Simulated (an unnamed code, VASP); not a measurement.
## SnP in two plane-wave programs

Aim: how closely do two programs agree when they are given the same cell, functional and k mesh? The cell is taken from a series of runs on this material, whose earlier steps may have relaxed, scaled, displaced or heated it; both programs get it as it stands.

Calculated with the unnamed code; plane waves, with VASP 6.6.1 beside it; PBEsol with D3(BJ).

**1. The starting structure**

Symmetry: Fm-3m, No. 225, cubic system. Conventional cell: a = 5.450 Å, b = 5.450 Å, c = 5.450 Å, α = 90.00°, β = 90.00°, γ = 90.00°. Sn has 6 P at 2.72 Å nearest. P has 6 Sn at 2.72 Å nearest. Farther neighbours are not listed.

**2. The unnamed code: relaxation of cell and atoms, PBEsol with D3(BJ)**

The unnamed code runs on its default PAW (the set named soft_2) files.

The relaxed volume is the usual yardstick between codes: in a stiff, nearly cubic crystal its relative difference is about their pressure difference at one cell divided by the bulk modulus.

input.yaml

```yaml
crystal:
  lattice:
    - [0.0, 2.7248873373, 2.7248873373]
    - [2.7248873373, 0.0, 2.7248873373]
    - [2.7248873373, 2.7248873373, 0.0]
  atoms:
    - { symbol: Sn, position: [0.5, 0.5, 0.5] }
    - { symbol: P, position: [0.0, 0.0, 0.0] }
kpoints:
  mp_grid: { grid: [12, 12, 12] }
hamiltonian:
  xc: pbesol
  dispersion: d3bj
scf:
  occupations: { method: methfessel_paxton, width: 0.15 }
output:
  forces: true
  stress: true
  eigenvalues: true
relax:
  adjacent_minimum: "off"
  f_tol: 0.001
  max_steps: 60
  cell: { stress_tol: 0.01 }
```

Run with:

```
$ dft run input.yaml --threads 4 --pin off --max-ram 7168MiB --backend cpu --events-out ev --progress --plain --runs-dir out
```

Numbers of over 12 decimals in the logs are rounded to 6 here.

The program printed:

```text
Engine: dft, aarch64-unknown-linux-gnu
Pseudopotentials: kind: paw
Pseudopotential: Sn, paw, valence charge 14, recommended cutoff 420 eV (normal), Sn.paw
Pseudopotential: P, paw, valence charge 5, recommended cutoff 420 eV (normal), P.paw
Functional definition: PBEsol
  exchange = pbesol_x
  correlation = pbesol_c
Crystal: 2 atoms, lattice volume = 40.465 Å³
Basis set: ecut = 420 eV, 749 PW (Γ), exchange–correlation on 54×54×54 points (8 copies of the dense FFT grid, shifted against one another)
Bands: 14, of which v1, the nominal top of the filled ones, is band 10 counted from 1 (9 counted from 0)
Symmetry: 48 space group operations
Space group: Fm-3m (ITA 225), of the structure as read, at distance tolerance 3.4e-5 Å
k-points: 72 of 1728
Non-local potential: Sn, projectors of the file, l = 0: 2, l = 1: 2, l = 2: 2, l = 3: 2
Non-local potential: P, projectors of the file, l = 0: 2, l = 1: 2, l = 2: 2
PAW form: soft (Blöchl's): semilocal exchange-correlation on the pseudo side does not see the compensation charge
PAW frozen core: Sn, regenerated for the run's functional, and the local potential with it (the file was generated under x = pbe(κ = 0.804, μ = 0.219515), c = pbe(β = 0.066725))
PAW frozen core: P, regenerated for the run's functional, and the local potential with it (the file was generated under x = pbe(κ = 0.804, μ = 0.219515), c = pbe(β = 0.066725))
PAW one-centre angular grid: Sn, 590 points (default); XC on 64 Gauss nodes
PAW one-centre angular grid: P, 110 points (default); XC on 64 Gauss nodes
Initial density: superposition of atomic densities (neutral atoms: chi_scale 0, normalization atom), corrected by the library's trained network
Initial wavefunctions: pseudopotential atomic-orbital guess
Functional: x = pbesol(κ = 0.804, μ = 0.123457), c = pbesol(β = 0.046)
SCF iter   1: F=—  HF=-6690.741484 eV  |F-HF|=—  |Δ(HF+E_count)|=         —  Δρ=4.40e-3  dr2=1.20e-2  ethr=1.77e-3  ⟨swp⟩=5.6  Hψ=5976  notcnv=0
preconditioner: auto → none  [insulator: Δε(μ)=0.141 eV  Ē_g=18.609 eV  σ=0.150 eV  W_gap=0.70  n_scr=14 (ndim 8)  ℏωp=25.4 eV  f_vac=0.000  D(μ)=0.28/eV (n_scr^D=0)  ε∞_Penn≈2.9]
SCF iter   2: F=—  HF=-6690.736703 eV  |F-HF|=—  |Δ(HF+E_count)|=   4.78e-3  S|Δr|=    0.00e0  Δρ=1.39e-3  dr2=5.85e-4  ethr=6.33e-5  ⟨swp⟩=2.0  Hψ=1769  notcnv=0
SCF iter   3: F=—  HF=-6690.736484 eV  |F-HF|=—  |Δ(HF+E_count)|=   2.19e-4  S|Δr|=    0.00e0  Δρ=4.35e-4  dr2=6.64e-5  ethr=3.08e-6  ⟨swp⟩=2.0  Hψ=1683  notcnv=0
SCF iter   4: F=—  HF=-6690.736487 eV  |F-HF|=—  |Δ(HF+E_count)|=   2.77e-6  S|Δr|=    0.00e0  Δρ=1.58e-4  dr2=5.53e-6  ethr=3.49e-7  ⟨swp⟩=2.0  Hψ=1140  notcnv=0
SCF iter   5: F=—  HF=-6690.736489 eV  |F-HF|=—  |Δ(HF+E_count)|=   2.28e-6  S|Δr|=    0.00e0  Δρ=2.42e-5  dr2=1.89e-7  ethr=2.91e-8  ⟨swp⟩=3.0  Hψ=1722  notcnv=0
SCF iter   6: F=-6690.736489 eV  HF=-6690.736489 eV  |F-HF|=3.11e-9  |Δ(HF+E_count)|=   1.10e-7  S|Δr|=    0.00e0  Δρ=3.32e-6  dr2=3.11e-9  ethr=5.26e-10  ⟨swp⟩=7.8  Hψ=5349  notcnv=0
SCF 1 converged in 6 iterations: F = -6690.736489 eV  dr2 = 3.11e-9
  greatest PAW one-centre occupation: 0.992 electrons in one spin orbital (limit 2), on the Sn atom at site 0 (counted from 0), in its partial waves of l = 2
relax step   1: F+E_penalty+E_count = -6690.73648883 eV  Δ(F+E_penalty+E_count) = +0.000e0 eV  max|allowed force component| = 4.473e-29 eV/Å  Δτ_max = 0.0000 Å  P = -0.051 GPa  Ω = 40.465 Å³  (6 SCF iters, dr2 threshold 1.00e-7 eV, accepted)
[...]
relax step   2: F+E_penalty+E_count = -6690.73650276 eV  Δ(F+E_penalty+E_count) = -1.393e-5 eV  max|allowed force component| = 2.978e-29 eV/Å  Δτ_max = 0.0000 Å  P = +0.039 GPa  Ω = 40.426 Å³  energy of the carried Pulay correction = +1.250e-5 eV  (4 SCF iters, dr2 threshold 6.38e-9 eV, accepted)
[...]
relax step   3: F+E_penalty+E_count = -6690.73649935 eV  Δ(F+E_penalty+E_count) = +3.408e-6 eV  max|allowed force component| = 1.984e-29 eV/Å  Δτ_max = 0.0000 Å  P = -0.000 GPa  Ω = 40.443 Å³  energy of the carried Pulay correction = +7.083e-6 eV  (3 SCF iters, dr2 threshold 3.73e-9 eV, accepted)
[...]
relax step   4: F+E_penalty+E_count = -6690.73649074 eV  Δ(F+E_penalty+E_count) = +8.619e-6 eV  max|allowed force component| = 8.447e-30 eV/Å  Δτ_max = 0.0000 Å  P = +0.000 GPa  Ω = 40.443 Å³  stress off target by 3.00e-5 GPa  SCF on the basis re-selected at this cell (its energy is not comparable with the rows above)  (6 SCF iters)
basis re-selected at this cell: Δ(F+E_penalty+E_count) = +8.619e-6 eV, ΔP = +0.000 GPa vs the last step (what re-selecting the basis moved, of the pressure what is left beyond the Pulay correction that the steps carried, after the strain that the cell walked since its last selection, with what the two solves' SCF thresholds leave and, on support functions, any second-order correction that the steps lacked; it is no m [...]
SCF converged after 6 iterations
Stability not checked: this state was not tested for a lower state beside it, because cold or Methfessel-Paxton smearing, or corrected tetrahedra, fill the levels in a way that the test cannot read (fill_not_monotonic; see scf.lower_state_search)
Free energy (F): -6690.736491 eV
Harris-Foulkes:  -6690.736491 eV  (|F-HF|=9.09e-13)
Internal energy: -6690.737211 eV  (E = F + TS)
E sigma→0 (E₀):  -6690.736671 eV
Entropy (-TS):   0.000720 eV (0.360 meV/atom)
Fermi energy:    11.193884 eV
--- Per-component energies (eV) ---
  E_band       = -54.815718
  E_kinetic    = 258.697899
  E_local      = -907.587394  (includes V_loc(G=0)·N_el)
  E_nonlocal   = 4.085956
  E_hartree    = 556.245923
  E_xc         = -441.063566
  E_vxc        = -158.777074  (∫ρ·V_xc dr)
  E_paw        = -4620.192770  (= ΣΔE_a)
  E_vpaw       = -363.726974  (= ΣTr[D̂ρ^β])
  E_aug_tail   = 0.000002  (compensation charges beyond the density's cutoff)
  E_ewald      = -1540.464655
  E_disp       = -0.789542  (pairwise vdW)
  E_core_change = 0.330936  (= ΣΔE_core)
  E_smearing   = 0.000720  (= −TS)
  E_closure    = 0.000000  (closes the sum)
  Σ components = -6690.736491   (vs F -6690.736491, Δ=0.00e0)
--- Forces (eV/Å), atoms counted from 1 ---
  atom   1  Sn     0.00000000    -0.00000000     0.00000000
  atom   2  P      0.00000000     0.00000000    -0.00000000
  max |Σ_I F_I| component: 1.72e-29 eV/Å
--- Stress (GPa, compression-positive) ---
        0.000030      -0.000000      -0.000000
        0.000000       0.000030       0.000000
        0.000000      -0.000000       0.000030
  P = ⅓ Tr σ = 0.0000 GPa (0.000 kbar)
--- Band table (eV; the first three rows and the last of 72) ---
  k-point 0: bands = [... 6 lower, 9.7257, 9.7257, 9.7257, 9.7864, 16.7419, 16.7419, 16.7419, 17.3723]
  k-point 1: bands = [... 6 lower, 8.3264, 9.7320, 9.7320, 10.9930, 16.1389, 16.3951, 16.3951, 17.1231]
  k-point 2: bands = [... 6 lower, 6.8162, 9.7618, 9.7618, 11.8766, 15.2540, 15.2540, 15.4029, 17.5199]
  k-point 71: bands = [... 6 lower, 3.7857, 5.6376, 5.6376, 12.0294, 13.6422, 16.7134, 16.7134, 20.8001]
--- Relaxed structure (3 steps of the walk, 3 accepted, 1 SCFs on fresh bases) ---
  F+E_penalty+E_count = -6690.73649074 eV   max|allowed force component| = 8.447e-30 eV/Å   (the final SCF, on the basis selected at the relaxed cell)
  cell:  # Å, volume = 40.4428 Å³
    - [0, 2.724398, 2.724398]
    - [2.724398, 0, 2.724398]
    - [2.724398, 2.724398, 0]
  atoms:
    - { symbol: Sn, position: [0.5, 0.5, 0.5] }
    - { symbol: P, position: [0, 0, 0] }
```

The job ended after 16 s (4 threads of Arm Neoverse N1, overloaded host; peak memory 0.37 GiB).

The column dr2 measures how far the density is from self-consistency, as an energy; F and HF (Harris–Foulkes) agree once it is small.

**3. VASP: relaxation of cell and atoms, PBEsol with D3(BJ)**

The same cell, functional, mesh and smearing now go to VASP, with its own data sets.

Lines of VASP's logs that name or quote its potential files are left out.

INCAR

```
SYSTEM = SnP
PREC = Accurate
ENCUT = 500
EDIFF = 1E-07
NELM = 120
ISMEAR = 1
SIGMA = 0.15
LREAL = .FALSE.
ALGO = Normal
GGA = PS
IVDW = 12
NBANDS = 15
LORBIT = 11
LWAVE = .FALSE.
LCHARG = .FALSE.
ISIF = 3
IBRION = 2
NSW = 80
EDIFFG = -0.005
LASPH = .TRUE.
GGA_COMPAT = .FALSE.
NELMIN = 4
KPAR = 2
```

POSCAR

```
SnP
1.0
    0.0000000000      2.7248870000      2.7248870000
    2.7248870000      0.0000000000      2.7248870000
    2.7248870000      2.7248870000      0.0000000000
Sn P
1 1
Direct
    0.5000000000      0.5000000000      0.5000000000
    0.0000000000      0.0000000000      0.0000000000
```

KPOINTS

```
Automatic mesh
0
Gamma
12 12 12
0 0 0
```

Potentials, in the order of the species: Sn_d and P (PBE family, release 64).

Run with:

```
$ mpirun -np 2 vasp_std
```

The program printed:

```text
[banner, memory and clock lines left out]
running    2 mpi-ranks, on    1 nodes
 distrk:  each k-point on    1 cores,    2 groups
 distr:  one band on    1 cores,    1 groups

 POSCAR found type information on POSCAR SnP
 POSCAR found :  2 types and       2 ions
|                                                                             |
|               ----> ADVICE to this user running VASP <----                  |
|                                                                             |
|     You enforced a specific xc type in the INCAR file but a different       |
|     [... a line on the potential file left out ...]
|     I HOPE YOU KNOW WHAT YOU ARE DOING!                                     |
|                                                                             |

 LDA part: xc-table for (Slater+PW92), standard interpolation
 POSCAR, INCAR and KPOINTS ok, starting setup
 FFT: planning ... GRIDC
 FFT: planning ... GRID_SOFT
 FFT: planning ... GRID
 WAVECAR not read
 entering main loop
       N       E                     dE             d eps       ncg     rms          rms(c)
DAV:   1     0.106872947411E+03    0.10687E+03   -0.93263E+03  2209   0.163E+03
DAV:   2    -0.203537165473E+01   -0.10891E+03   -0.10606E+03  2363   0.370E+02
DAV:   3    -0.101502210996E+02   -0.81148E+01   -0.80462E+01  2839   0.835E+01
DAV:   4    -0.103146304198E+02   -0.16441E+00   -0.16435E+00  2475   0.129E+01
DAV:   5    -0.103194224887E+02   -0.47921E-02   -0.47920E-02  3101   0.217E+00    0.411E+00
DAV:   6    -0.101523567232E+02    0.16707E+00   -0.31177E-01  3254   0.624E+00    0.252E+00
DAV:   7    -0.101385177852E+02    0.13839E-01   -0.72165E-02  2949   0.216E+00    0.963E-01
DAV:   8    -0.101366800176E+02    0.18378E-02   -0.69433E-03  2752   0.934E-01    0.110E-01
DAV:   9    -0.101366278967E+02    0.52121E-04   -0.50598E-04  3114   0.275E-01    0.690E-02
DAV:  10    -0.101366339906E+02   -0.60939E-05   -0.47213E-05  2638   0.508E-02    0.253E-02
DAV:  11    -0.101366344379E+02   -0.44738E-06   -0.92625E-06  3367   0.318E-02    0.680E-03
DAV:  12    -0.101366344958E+02   -0.57829E-07   -0.83893E-07  2818   0.111E-02
   1 F= -.10925511E+02 E0= -.10925750E+02  d E =-.109255E+02
 curvature:   0.00 expect dE= 0.000E+00 dE for cont linesearch  0.000E+00
 trial: gam= 0.00000 g(F)=  0.956E-58 g(S)=  0.972E-05 ort = 0.000E+00 (trialstep = 0.100E+01)
 search vector abs. value=  0.972E-05
 bond charge predicted
       N       E                     dE             d eps       ncg     rms          rms(c)
DAV:   1    -0.101360559123E+02    0.57853E-03   -0.22799E-03  2804   0.855E-01    0.581E-02
DAV:   2    -0.101359693829E+02    0.86529E-04   -0.13795E-04  2713   0.230E-01    0.259E-02
DAV:   3    -0.101359483170E+02    0.21066E-04   -0.58049E-05  2863   0.139E-01    0.363E-03
DAV:   4    -0.101359484468E+02   -0.12973E-06   -0.27728E-06  2517   0.186E-02    0.190E-03
DAV:   5    -0.101359487240E+02   -0.27724E-06   -0.15803E-07  2151   0.429E-03    0.374E-04
DAV:   6    -0.101359487806E+02   -0.56562E-07   -0.31350E-08  1409   0.247E-03
   2 F= -.10925508E+02 E0= -.10925746E+02  d E =0.303277E-05
 trial-energy change:    0.000003  1 .order    0.000001   -0.000010    0.000012
 step:   0.3264(harm=  0.4559)  dis= 0.00000  next Energy=   -10.925513 (dE=-0.151E-05)
 bond charge predicted
       N       E                     dE             d eps       ncg     rms          rms(c)
DAV:   1    -0.101364619307E+02   -0.51321E-03   -0.10387E-03  2755   0.578E-01    0.393E-02
DAV:   2    -0.101364236793E+02    0.38251E-04   -0.61892E-05  2727   0.154E-01    0.176E-02
DAV:   3    -0.101364136408E+02    0.10039E-04   -0.26403E-05  2765   0.933E-02    0.249E-03
DAV:   4    -0.101364130402E+02    0.60056E-06   -0.12635E-06  2545   0.126E-02    0.126E-03
DAV:   5    -0.101364125979E+02    0.44230E-06   -0.64577E-08  1437   0.285E-03    0.252E-04
DAV:   6    -0.101364125427E+02    0.55178E-07   -0.19061E-08  1318   0.193E-03
   3 F= -.10925512E+02 E0= -.10925750E+02  d E =-.810905E-06
 curvature:  -0.22 expect dE=-0.200E-07 dE for cont linesearch -0.200E-07
 trial: gam= 0.00000 g(F)=  0.279E-58 g(S)=  0.930E-07 ort =-0.951E-06 (trialstep = 0.865E+00)
 search vector abs. value=  0.931E-07
 reached required accuracy - stopping structural energy minimisation
```

Hardware: 2 MPI ranks of Intel Xeon Platinum 8559C (Emerald Rapids), shared host.

From OUTCAR (step 3):

```text
ion  position               nearest neighbor table
   1  0.500  0.500  0.500-   2 2.72   2 2.72   2 2.72   2 2.72   2 2.72   2 2.72
   2  0.000  0.000  0.000-   1 2.72   1 2.72   1 2.72   1 2.72   1 2.72   1 2.72

  LATTYP: Found a face centered cubic cell.
 ALAT       =     5.4497740000

 Subroutine GETGRP returns: Found 48 space group operations
 (whereof 48 operations were pure point group operations)

The static configuration has the point symmetry O_h .

 Found     72 irreducible k-points:

   k-points           NKPTS =     72   k-points in BZ     NKDIM =     72   number of bands    NBANDS=     15

   dimension x,y,z NGX =    28 NGY =   28 NGZ =   28
   dimension x,y,z NGXF=    56 NGYF=   56 NGZF=   56

   ENCUT  =  500.0 eV  36.75 Ry    6.06 a.u.   7.03  7.03  7.03*2*pi/ulx,y,z

   NELECT =      19.0000    total number of electrons

 k-points in reciprocal lattice and weights: Automatic mesh
   0.00000000  0.00000000  0.00000000       0.001
   0.08333333  0.00000000  0.00000000       0.005
   0.16666667  0.00000000  0.00000000       0.005
   0.25000000  0.00000000  0.00000000       0.005
   0.33333333  0.00000000  0.00000000       0.005
   0.41666667  0.00000000  0.00000000       0.005
   0.50000000  0.00000000  0.00000000       0.002
   0.08333333  0.08333333  0.00000000       0.003
   0.16666667  0.08333333  0.00000000       0.014
[...]
-0.33333333  0.50000000  0.16666667       0.007
  -0.25000000  0.50000000  0.25000000       0.003

 Edisp (eV)   -0.78956

 average (electrostatic) potential at core
       1 -98.1339       2 -79.8657

 E-fermi :   8.8468

 k-point     1 :       0.0000    0.0000    0.0000
  band No.  band energies     occupation
    ...
      6      -4.9428      2.00000
      7       7.3770      2.00000
      8       7.3770      2.00000
      9       7.3770      2.00000
     10       7.4391      2.00000
     11      14.4215      0.00000
     12      14.4215      0.00000
     13      14.4215      0.00000
     14      15.0199      0.00000
     15      15.0199      0.00000

 k-point     2 :       0.0833    0.0000    0.0000
  band No.  band energies     occupation
    ...
      6      -4.8459      2.00000
      7       5.9786      2.00000
      8       7.3838      2.00000
      9       7.3838      2.00000
     10       8.6454      2.06729
     11      13.8041      0.00000
     12      14.0578      0.00000
     13      14.0578      0.00000
     14      14.7982      0.00000
     15      14.7982      0.00000

 k-point     3 :       0.1667    0.0000    0.0000
  band No.  band energies     occupation
    ...
      5     -12.7293      2.00000
      6      -4.5572      2.00000
      7       4.4686      2.00000
      8       7.4138      2.00000
      9       7.4138      2.00000
     10       9.5295     -0.00000
     11      12.9136      0.00000
     12      12.9136      0.00000
     13      13.0602      0.00000
     14      15.1785      0.00000
    ...

 Edisp (eV)   -0.78910

  Total       0.00113     0.00113     0.00113    -0.00000     0.00000    -0.00000
  in kB       0.04489     0.04489     0.04489    -0.00000     0.00000    -0.00000
  external pressure =        0.04 kB  Pullay stress =        0.00 kB

  energy-cutoff  :      500.00
  volume of cell :       40.45
      direct lattice vectors                 reciprocal lattice vectors
     0.000000000  2.724638307  2.724638307    -0.183510596  0.183510596  0.183510596
     2.724638307  0.000000000  2.724638307     0.183510596 -0.183510596  0.183510596
     2.724638307  2.724638307  0.000000000     0.183510596  0.183510596 -0.183510596

 POSITION                                       TOTAL-FORCE (eV/Angst)
 -----------------------------------------------------------------------------------
      2.72464      2.72464      2.72464        -0.000000     -0.000000     -0.000000
      0.00000      0.00000      0.00000         0.000000      0.000000      0.000000
 -----------------------------------------------------------------------------------
    total drift:                                0.000000      0.000000      0.000000

  FREE ENERGIE OF THE ION-ELECTRON SYSTEM (eV)
  ---------------------------------------------------
  free  energy   TOTEN  =       -10.9255122534 eV

  energy  without entropy=      -10.9262266776  energy(sigma->0) =      -10.92575039

 reached required accuracy - stopping structural energy minimisation

 total charge
# of ion       s       p       d       tot
------------------------------------------
    1        1.204   1.005  10.052  12.261
    2        1.070   1.397   0.000   2.467
--------------------------------------------------
tot          2.274   2.402  10.052  14.728

[... 3 further parts left out ...]
```

CONTCAR:

```
SnP
   1.00000000000000
     0.0000000000000000    2.7246383072403026    2.7246383072403026
     2.7246383072403026    0.0000000000000000    2.7246383072403026
     2.7246383072403026    2.7246383072403026    0.0000000000000000
  Sn              P
     1     1
Direct
     0.5000000000000000    0.5000000000000000    0.5000000000000000
     0.0000000000000000    0.0000000000000000    0.0000000000000000
```

This run has no spin polarisation. Its electron count is odd, so without a moment it is a metal by construction. The run keeps the 48 symmetry operations of its start, so it cannot find a distortion of lower symmetry.

**4. Differences**

Known differences besides the potentials themselves: the cutoff is 420 eV in the unnamed code and 500 eV in VASP; the unnamed code makes its cores anew for this functional, VASP keeps those of its PBE data sets; the unnamed code adds a Pulay correction to the stress that steers its cell, VASP none. Total energies have different zeros and are not compared.

Compared:

| quantity | unnamed code | VASP | difference |
| --- | --- | --- | --- |
| volume (Å³) | 40.44 | 40.45 | -0.03 % |
| edge a after relaxation, in the typed setting (Å) | 3.853 | 3.853 | -0.01 % |

**5. Results**

```yaml
difference_in_volume_relaxation_of_cell_and_atoms_pbesol_with_d3_bj: -0.026 %
```

**Reading.** The difference in volume is -0.026 % (relaxation of cell and atoms, PBEsol with D3(BJ)), within the 1.2 % picked in this series as the mark of a large difference, as far as the stopping tolerances let one tell. 1 further pair of this series is not shown here. How closely two codes agree says nothing of how well the functional describes the real material.

[Lines on the potential files, build, host, timing and source positions are cut from VASP's logs without a mark.]

[Logs are printed without paths, hosts, clocks, repeated set-up lines and the standing remarks that a program may print on its own settings, such as how far it seeks lower states.]

[Hosts, paths, dates, database ids (printed as entryN), source tags and the programs' standing remarks are cut or masked in the printed files.]

[VASP runs that did not converge can be left out without a line of their own.]
